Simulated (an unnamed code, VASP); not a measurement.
# Al3BH12O12 in two plane-wave programs, part 3 of 3

Aim: how closely do two programs agree when they are given the same cell, functional and k mesh? Of the first pair: The structure shown is the start of the unnamed-code relaxation below; VASP solves that cell, so the two are compared at the walk's first step.

VASP 6.6.1 and the unnamed code.

So far. Step 3 (VASP: single point, PBE with D3(BJ), start cell, pair 1): The run ends at a pressure of -0.02 GPa, with forces up to 4.2 eV/Å.

## 6. VASP: single point, PBE with D3(BJ), relaxed cell, pair 2

Level of this step: PBE with D3(BJ); plane waves and PAW (Al, B, H, O) (VASP).

The same cell, functional, mesh and smearing now go to VASP, with its own data sets.

Input file INCAR:

```
SYSTEM = Al3BH12O12
PREC = Accurate
ENCUT = 600
EDIFF = 1E-06
NELM = 120
ISMEAR = -1
SIGMA = 0.05
LREAL = .FALSE.
ALGO = Normal
GGA = PE
IVDW = 12
NBANDS = 68
LORBIT = 11
LWAVE = .FALSE.
LCHARG = .FALSE.
ISIF = 2
LASPH = .TRUE.
GGA_COMPAT = .FALSE.
EFERMI = MIDGAP
KPAR = 4
```

Input file POSCAR:

```
Al3BH12O12
1.0
    5.1497111292      0.0340530043      0.2038598708
    0.0345656619      5.1036179871     -0.0626560258
    0.2921158276     -0.0884497774      7.3796417587
Al B H O
3 1 12 12
Direct
    0.7252734061      0.5114611206      0.5107715285
    0.2381400831      0.0106316014      0.5019261362
    0.2384080813      0.9921641421      0.9875143988
    0.8906390106      0.4966664522      0.1113300733
    0.5523799640      0.1697027196      0.6980748223
    0.0964234586      0.3213451955      0.3140085544
    0.5633109504      0.6242570846      0.8503389244
    0.9148344457      0.8300395647      0.2404181582
    0.3040511897      0.5018587683      0.9642765669
    0.6915630099      0.0523717662      0.9338002576
    0.7689480249      0.9742360567      0.4785499962
    0.2708301891      0.5514978914      0.5101563331
    0.9921318610      0.1999502349      0.7647706209
    0.5854696083      0.2740293156      0.2165764469
    0.9164764147      0.7160613450      0.7519430709
    0.4681254923      0.8362485339      0.2321607730
    0.5493741999      0.1917493824      0.5574432548
    0.0593175081      0.3264160821      0.4462937261
    0.3891259758      0.6666915582      0.9290649748
    0.9407872676      0.7688139971      0.0999656577
    0.5378847802      0.1436876177      0.8994821282
    0.0600416594      0.3070844197      0.0563343131
    0.4012107457      0.6905661599      0.5248969367
    0.9017777521      0.8341543142      0.4352300363
    0.0932086463      0.0342417502      0.7526962921
    0.6695102027      0.4481370699      0.2336917708
    0.8088781083      0.5595554670      0.7442300190
    0.3635649643      0.9976093885      0.2377212289
```

Input file KPOINTS:

```
Automatic mesh
0
Gamma
2 2 2
0 0 0
```

Potentials, in the order of the species: Al, B, H and O (PBE family, release 64).

On the command line:

```console
> mpirun -np 4 vasp_std
```

The log of the run:

```text
[banner, memory and clock lines left out]
running    4 mpi-ranks, on    1 nodes
[...]
[... a notice as in an earlier step ...]

 LDA part: xc-table for (Slater+PW92), standard interpolation
 POSCAR, INCAR and KPOINTS ok, starting setup
[...]
entering main loop
       N       E                     dE             d eps       ncg     rms          rms(c)
DAV:   1     0.535174370220E+03    0.53517E+03   -0.55427E+04  1088   0.150E+03
DAV:   2    -0.140491980052E+03   -0.67567E+03   -0.65385E+03  1316   0.322E+02
DAV:   3    -0.178670488364E+03   -0.38179E+02   -0.37962E+02  1344   0.777E+01
DAV:   4    -0.179073416135E+03   -0.40293E+00   -0.40230E+00  1344   0.879E+00
[...]
DAV:  14    -0.163586448385E+03   -0.10117E-05   -0.97516E-06  1312   0.208E-02    0.567E-03
DAV:  15    -0.163586450556E+03   -0.21714E-05   -0.63059E-06  1168   0.112E-02    0.339E-03
DAV:  16    -0.163586450581E+03   -0.24850E-07   -0.35262E-07   952   0.416E-03
   1 F= -.16652348E+03 E0= -.16652348E+03  d E =0.000000E+00
```

OUTCAR, selected parts (step 6):

```text
 Edisp (eV)   -2.93702

  Total      -0.18843    -0.17738    -0.38496    -0.03139     0.01085    -0.04204
  in kB      -1.55933    -1.46790    -3.18565    -0.25977     0.08979    -0.34788
  external pressure =       -2.07 kB  Pullay stress =        0.00 kB

 POSITION                                       TOTAL-FORCE (eV/Angst)
 -----------------------------------------------------------------------------------
      3.90183      2.58982      3.88512        -0.008305     -0.007984     -0.010655
      1.37334      0.01797      3.75192         0.020320     -0.011802      0.012237
      1.55050      4.98440      7.27394        -0.020294      0.000466     -0.003224
      4.63622      2.55528      0.97202        -0.018986      0.030832     -0.044338
      3.05438      0.82316      5.25352         0.001752     -0.008453      0.091338
      0.59939      1.61553      2.31679         0.019825      0.001377     -0.101574
      3.17086      3.12994      6.35092         0.049571     -0.007135     -0.030878
      4.81005      4.24609      1.90869        -0.001992      0.031863      0.076360
      1.86480      2.48636      7.14655        -0.032439     -0.061576      0.021768
      3.83594      0.20824      7.02881         0.085946     -0.037957      0.031592
      4.13333      4.95599      3.62724        -0.052179      0.061162      0.023958
      1.56278      2.77873      3.78543        -0.061011     -0.064599     -0.004263
      5.33951      0.98661      5.83346        -0.049771      0.076162      0.002228
      3.08774      1.39932      1.70044        -0.060184     -0.042962      0.015441
[...]
-----------------------------------------------------------------------------------
    total drift:                               -0.000894     -0.000140      0.001170

  FREE ENERGIE OF THE ION-ELECTRON SYSTEM (eV)
  ---------------------------------------------------
  free  energy   TOTEN  =      -166.5234752657 eV

  energy  without entropy=     -166.5234752657  energy(sigma->0) =     -166.52347527

[... 1 part as in an earlier step ...]

[... 2 further parts left out ...]
[key lines of the parts left out:]
E-fermi :   4.4946
```

The run ends at a pressure of -0.21 GPa, with forces up to 0.11 eV/Å.

## 7. Differences

What differs besides the data sets and the points named for the pairs above, as far as they apply: the cutoff is 420 eV in the unnamed code and 600 eV in VASP; the unnamed code's pressure holds a Pulay correction, VASP's none. Total energies have different zeros and are not compared.

Compared:

| quantity | unnamed code | VASP | difference |
| --- | --- | --- | --- |
| pressure (GPa) | 0.01 | -0.21 | +0.22 |
| gap on the k mesh (eV) | 5.312 | 5.301 | +0.011 |

Forces on 7 of the 28 atoms, those with the largest forces and the largest differences (eV/Å; atoms numbered as in POSCAR):

| atom | unnamed code x, y, z | VASP x, y, z |
| --- | --- | --- |
| H5 | -0.001, -0.003, 0.003 | 0.002, -0.008, 0.091 |
| H6 | -0.002, 0.002, -0.007 | 0.020, 0.001, -0.102 |
| H10 | -0.011, 0.001, 0.003 | 0.086, -0.038, 0.032 |
| H15 | -0.001, -0.002, -0.001 | 0.065, 0.071, 0.020 |
| H16 | 0.000, -0.003, -0.002 | 0.058, -0.087, -0.002 |
| O21 | -0.006, -0.004, 0.003 | -0.079, 0.030, -0.041 |
| O22 | 0.008, -0.010, -0.002 | 0.060, -0.084, -0.023 |

The forces differ by 44 meV/Å r.m.s., where the r.m.s. force is 0.004 eV/Å in the unnamed code and 0.045 eV/Å in VASP: the atoms lie near their places of rest in the unnamed code, so a percentage would say little (all taken over all components). A gap on the mesh is an upper bound, since the band edges may lie between its points.

## 8. Results

```yaml
r_m_s_force_difference_single_point_pbe_with_d3_bj_start_cell_pair_1: 5.4 % of the r.m.s. force
r_m_s_force_difference_single_point_pbe_with_d3_bj_relaxed_cell_pair_2: 44 meV/Å
```

The r.m.s. force difference is 44 meV/Å (single point, PBE with D3(BJ), relaxed cell, pair 2), beyond the 12 meV/Å picked in this series as the mark of a large difference. What causes the difference of the single point, PBE with D3(BJ), start cell, pair 1 pair stays open here. What causes the difference of the single point, PBE with D3(BJ), relaxed cell, pair 2 pair stays open here. Such differences can come from data sets, numerical settings and the points named under the comparisons, not from the functional's error against experiment.

[Lines on the potential files, build, host, timing and source positions are cut from VASP's logs without a mark.]

[Logs are printed without paths, hosts, clocks, repeated set-up lines and the standing remarks that a program may print on its own settings, such as how far it seeks lower states.]

[Hosts, paths, dates, database ids (printed as entryN), source tags and the programs' standing remarks are cut or masked in the printed files.]

[VASP runs that did not converge can be left out without a line of their own.]
